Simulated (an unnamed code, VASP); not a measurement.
# WS2 (Tungstenite): VASP beside the unnamed code, part 3 of 3

Aim: how closely do two programs agree when they are given the same cell, functional and k mesh? The cell is taken from a series of runs on this material, whose earlier steps may have relaxed, scaled, displaced or heated it; both programs get it as it stands.

VASP 6.6.1 and the unnamed code.

So far. Step 2 (unnamed code: single point, r2SCAN with rVV10): The run ends at a pressure of -1.06 GPa, with forces up to 0.025 eV/Å. Step 6 (VASP: single point, r2SCAN with D4): The run ends at a pressure of -1.59 GPa, with forces up to 0.11 eV/Å.

### Step 7. The unnamed code: single point, r2SCAN with D4

Level of this step: the unnamed code beside VASP: Kohn-Sham DFT, plane waves, r2SCAN with D4 (unnamed code).

The same cell, functional and mesh now go to the unnamed code, which takes its cutoff from its data sets.

The cell is taken from a series of runs on this material, whose earlier steps may have relaxed, scaled, displaced or heated it; both programs get it as it stands.

The input, input.yaml:

```yaml
crystal:
  lattice:
    - [3.18, 0.0, 0.0]
    - [-1.59, 2.753960784, 0.0]
    - [0.0, 0.0, 15.7]
  atoms:
    - { symbol: W, position: [0.3333333333, 0.6666666667, 0.148089172] }
    - { symbol: W, position: [0.6666666667, 0.3333333333, 0.648089172] }
    - { symbol: S, position: [0.3333333333, 0.6666666667, 0.548566879] }
    - { symbol: S, position: [0.6666666667, 0.3333333333, 0.048566879] }
    - { symbol: S, position: [0.3333333333, 0.6666666667, 0.747611465] }
    - { symbol: S, position: [0.6666666667, 0.3333333333, 0.247611465] }
kpoints:
  mp_grid: { grid: [12, 12, 2] }
hamiltonian:
  xc: r2scan
  pseudopotentials: { kind: paw, source: dft }
  dispersion: d4
scf:
  occupations: { method: fixed }
  n_extra_bands: 6
  convergence: { dr2_threshold: 1.0e-09 }
output:
  eigenvalues: true
  forces: true
  stress: true
```

On the command line:

```bash
dft run input.yaml --threads 16 --pin off --max-ram 73728MiB --backend cpu --events-out ev --progress --plain --runs-dir out
```

Numbers of over 12 decimals in the logs are rounded to 6 here.

Log:

```text
[...]
Crystal: 6 atoms, lattice volume = 137.494 Å³
Basis set: ecut = 950 eV, 9037 PW (Γ), exchange–correlation on 144×144×720 points (64 copies of the dense FFT grid, shifted against one another)
Bands: 46, of which v1, the nominal top of the filled ones, is band 40 counted from 1 (39 counted from 0)
Symmetry: 24 space group operations
[...]
k-points: 38 of 288
[...]
k-point 0: bands = [... 36 lower, 6.5607, 6.5607, 8.1696, 8.4485, 11.4061, 11.4061, 11.4065, 11.4065, ... 2 higher]
  k-point 1: bands = [... 36 lower, 6.5603, 6.5603, 8.3195, 8.3195, 11.4063, 11.4063, 11.4063, 11.4063, ... 2 higher]
  k-point 2: bands = [... 36 lower, 6.7284, 6.8639, 8.1277, 8.3567, 11.2358, 11.3134, 11.3351, 11.3398, ... 2 higher]
  k-point 37: bands = [... 36 lower, 5.8122, 5.8122, 8.3038, 8.3038, 10.2392, 10.2392, 11.9108, 11.9108, ... 2 higher]
[key lines of the parts left out:]
SCF converged after 10 iterations
Free energy (F): -39413.697291 eV
Fermi energy:    8.448545 eV
P = ⅓ Tr σ = -0.9833 GPa (-9.833 kbar)
```

The job ended after 7 s (16 threads of Arm Neoverse V2, shared host; peak memory 3.3 GiB).

The run ends at a pressure of -0.98 GPa, with forces up to 0.044 eV/Å.

### Step 8. Side by side

What differs besides the data sets and the points named for the pairs above, as far as they apply: the data sets hold 80 valence electrons in the unnamed code (on PAW files that the input asks for by source) and 36 in VASP. Total energies have different zeros and are not compared.

The two programs side by side:

```tsv
quantity	unnamed code	VASP	difference
pressure (GPa)	-0.98	-1.59	+0.61
gap on the k mesh (eV)	1.791	1.806	-0.016
```

Forces (eV/Å; atoms numbered as in POSCAR):

```tsv
atom	unnamed code x, y, z	VASP x, y, z
W1	0.000, 0.000, 0.000	0.000, 0.000, 0.000
W2	0.000, 0.000, 0.000	0.000, 0.000, 0.000
S3	0.000, 0.000, 0.044	0.000, 0.000, 0.114
S4	0.000, 0.000, 0.044	0.000, 0.000, 0.114
S5	0.000, 0.000, -0.044	0.000, 0.000, -0.114
S6	0.000, 0.000, -0.044	0.000, 0.000, -0.114
```

The forces differ by 33 meV/Å r.m.s., which is 61.4 % of the r.m.s. force of 0.054 eV/Å (both taken over all components). A gap on the mesh is an upper bound, since the band edges may lie between its points; neither run holds spin-orbit coupling, which can move the band edges of a compound of W.

### Step 9. VASP: single point, r2SCAN

A single point takes one fixed geometry, so differences don't come from the geometry; what else differs is listed under the comparison. The cell compared in this pair holds 162.02 Å³, against 137.49 Å³ for the pair before.

The input, INCAR:

```
SYSTEM = WS2
PREC = Accurate
ENCUT = 660
EDIFF = 1E-06
NELM = 120
ISMEAR = 0
SIGMA = 0.01
LREAL = .FALSE.
ALGO = Normal
METAGGA = R2SCAN
LASPH = .TRUE.
NBANDS = 24
LORBIT = 11
LWAVE = .FALSE.
LCHARG = .FALSE.
ISIF = 2
GGA_COMPAT = .FALSE.
EFERMI = MIDGAP
LMIXTAU = .TRUE.
KPAR = 2
```

The input, POSCAR:

```
WS2
1.0
    3.1800000000      0.0000000000      0.0000000000
   -1.5900000000      2.7539607840      0.0000000000
    0.0000000000      0.0000000000     18.5000000000
W S
2 4
Direct
    0.3333333332      0.6666666668      0.0878378378
    0.6666666666      0.3333333334      0.5878378378
    0.3333333332      0.6666666668      0.5033783784
    0.6666666666      0.3333333334      0.0033783784
    0.3333333332      0.6666666668      0.6722972973
    0.6666666666      0.3333333334      0.1722972973
```

The input, KPOINTS:

```
Automatic mesh
0
Gamma
12 12 2
0 0 0
```

PAW data sets: W and S (PBE family, release 64).

On the command line:

```bash
mpirun -np 2 vasp_std
```

Log:

```text
[... set-up lines as in an earlier step ...]
 entering main loop
       N       E                     dE             d eps       ncg     rms          rms(c)
DAV:   1     0.152696246445E+03    0.15270E+03   -0.17571E+04  1824   0.156E+03
DAV:   2    -0.123595825649E+03   -0.27629E+03   -0.26650E+03  2592   0.294E+02
DAV:   3    -0.146571930755E+03   -0.22976E+02   -0.22804E+02  2464   0.843E+01
DAV:   4    -0.147132892410E+03   -0.56096E+00   -0.55935E+00  2560   0.147E+01
[...]
DAV:  65    -0.140279270175E+03   -0.10140E-04   -0.31896E-06  1624   0.153E-02    0.392E-03
DAV:  66    -0.140279273917E+03   -0.37421E-05   -0.56389E-06  1744   0.200E-02    0.106E-03
DAV:  67    -0.140279273231E+03    0.68631E-06   -0.20032E-07  1616   0.446E-03
   1 F= -.14027927E+03 E0= -.14027927E+03  d E =0.000000E+00
```

Parts of OUTCAR (step 9):

```text
  Total       -0.5736121     -0.5736121     -0.8130847      0.0000000      0.0000000      0.0000000
  in kB       -5.6724707     -5.6724707     -8.0406243      0.0000000      0.0000000      0.0000000
  external PRESSURE =      -6.4618553 kB  Pullay stress =       0.0000000 kB

 POSITION                                       TOTAL-FORCE (eV/Angst)
 -----------------------------------------------------------------------------------
     -0.00000      1.83597      1.62500         0.000000      0.000000      0.000000
      1.59000      0.91799     10.87500         0.000000      0.000000      0.000000
     -0.00000      1.83597      9.31250        -0.000000     -0.000000      0.121748
      1.59000      0.91799      0.06250         0.000000     -0.000000      0.121748
     -0.00000      1.83597     12.43750        -0.000000     -0.000000     -0.121748
      1.59000      0.91799      3.18750         0.000000      0.000000     -0.121748
 -----------------------------------------------------------------------------------
    total drift:                                0.000001     -0.000000     -0.000018

  FREE ENERGIE OF THE ION-ELECTRON SYSTEM (eV)
  ---------------------------------------------------
  free  energy   TOTEN  =      -140.2792732308 eV

  energy  without entropy=     -140.2792732308  energy(sigma->0) =     -140.27927323

[... 1 part as in an earlier step ...]

[... 2 further parts left out ...]
[key lines of the parts left out:]
E-fermi :   2.6032
```

The run ends at a pressure of -0.65 GPa, with forces up to 0.12 eV/Å.

### Step 10. The unnamed code: single point, r2SCAN

The same cell, functional and mesh now go to the unnamed code, which takes its cutoff from its data sets.

The cell is taken from a series of runs on this material, whose earlier steps may have relaxed, scaled, displaced or heated it; both programs get it as it stands.

input.yaml, the sections that differ from step 7:

```yaml
crystal:
  lattice:
    - [3.18, 0.0, 0.0]
    - [-1.59, 2.753960784, 0.0]
    - [0.0, 0.0, 18.5]
  atoms:
    - { symbol: W, position: [0.3333333333, 0.6666666667, 0.0878378378] }
    - { symbol: W, position: [0.6666666667, 0.3333333333, 0.5878378378] }
    - { symbol: S, position: [0.3333333333, 0.6666666667, 0.5033783784] }
    - { symbol: S, position: [0.6666666667, 0.3333333333, 0.0033783784] }
    - { symbol: S, position: [0.3333333333, 0.6666666667, 0.6722972973] }
    - { symbol: S, position: [0.6666666667, 0.3333333333, 0.1722972973] }
hamiltonian:
  xc: r2scan
  pseudopotentials: { kind: paw, source: dft }
# kpoints, scf, output: as in step 7
```

On the command line:

```bash
dft run input.yaml --threads 16 --pin off --max-ram 73728MiB --backend cpu --events-out ev --progress --plain --runs-dir out
```

Log:

```text
[...]
Crystal: 6 atoms, lattice volume = 162.016 Å³
Basis set: ecut = 950 eV, 10623 PW (Γ), exchange–correlation on 144×144×864 points (64 copies of the dense FFT grid, shifted against one another)
Bands: 46, of which v1, the nominal top of the filled ones, is band 40 counted from 1 (39 counted from 0)
Symmetry: 24 space group operations
[...]
k-points: 38 of 288
[...]
k-point 0: bands = [... 36 lower, 4.4121, 4.4121, 6.1327, 6.1915, 9.2579, 9.2579, 9.2579, 9.2579, ... 2 higher]
  k-point 1: bands = [... 36 lower, 4.4121, 4.4121, 6.1624, 6.1624, 9.2579, 9.2579, 9.2579, 9.2579, ... 2 higher]
  k-point 2: bands = [... 36 lower, 4.6314, 4.6540, 6.0725, 6.1195, 9.1179, 9.1547, 9.1733, 9.1831, ... 2 higher]
  k-point 37: bands = [... 36 lower, 3.6625, 3.6625, 6.1561, 6.1561, 8.0913, 8.0913, 9.7696, 9.7696, ... 2 higher]
[key lines of the parts left out:]
SCF converged after 11 iterations
Free energy (F): -39412.928441 eV
Fermi energy:    6.191481 eV
P = ⅓ Tr σ = -0.1315 GPa (-1.315 kbar)
```

Wall time 8.5 s (16 threads of Arm Neoverse V2, shared host); peak memory 3.8 GiB.

### Step 11. Comparison

What differs besides the data sets and the points named for the pairs above, as far as they apply: the data sets hold 80 valence electrons in the unnamed code (on PAW files that the input asks for by source) and 36 in VASP. Total energies have different zeros and are not compared.

Both answers:

```tsv
quantity	unnamed code	VASP	difference
pressure (GPa)	-0.13	-0.65	+0.51
gap on the k mesh (eV)	1.900	1.914	-0.014
```

Forces (eV/Å; atoms numbered as in POSCAR):

```tsv
atom	unnamed code x, y, z	VASP x, y, z
W1	0.000, 0.000, 0.000	0.000, 0.000, 0.000
W2	0.000, 0.000, 0.000	0.000, 0.000, 0.000
S3	0.000, 0.000, 0.055	0.000, 0.000, 0.122
S4	0.000, 0.000, 0.055	0.000, 0.000, 0.122
S5	0.000, 0.000, -0.055	0.000, 0.000, -0.122
S6	0.000, 0.000, -0.055	0.000, 0.000, -0.122
```

The forces differ by 32 meV/Å r.m.s., which is 55.1 % of the r.m.s. force of 0.057 eV/Å (both taken over all components). A gap on the mesh is an upper bound, since the band edges may lie between its points; neither run holds spin-orbit coupling, which can move the band edges of a compound of W.

### Step 12. Outcome

- r.m.s. force difference (single point, r2SCAN with rVV10): 19 meV/Å
- r.m.s. force difference (single point, r2SCAN with D4): 33 meV/Å
- difference in pressure (single point, r2SCAN with D4): 0.61 GPa
- r.m.s. force difference (single point, r2SCAN): 32 meV/Å
- difference in pressure (single point, r2SCAN): 0.51 GPa

In words: The r.m.s. force difference is 33 meV/Å (single point, r2SCAN with D4), beyond the 12 meV/Å picked in this series as the mark of a large difference. The data sets hold unlike numbers of valence electrons (80 in the unnamed code and 36 in VASP), so part of the differences may come from the potentials. Single point, r2SCAN with rVV10, VASP with the data sets W_sv and S and a cutoff of 550 eV: the difference in pressure goes from 0.35 to -0.27 GPa. What causes the difference of the single point, r2SCAN with D4 pair stays open here. What causes the difference of the single point, r2SCAN pair stays open here. 1 further pair of this series is not shown here. Such differences can come from data sets, numerical settings and the points named under the comparisons, not from the functional's error against experiment.

[Lines on the potential files, build, host, timing and source positions are cut from VASP's logs without a mark.]

[Logs are printed without paths, hosts, clocks, repeated set-up lines and the standing remarks that a program may print on its own settings, such as how far it seeks lower states.]

[Hosts, paths, dates, database ids (printed as entryN), source tags and the programs' standing remarks are cut or masked in the printed files.]

[VASP runs that did not converge can be left out without a line of their own.]
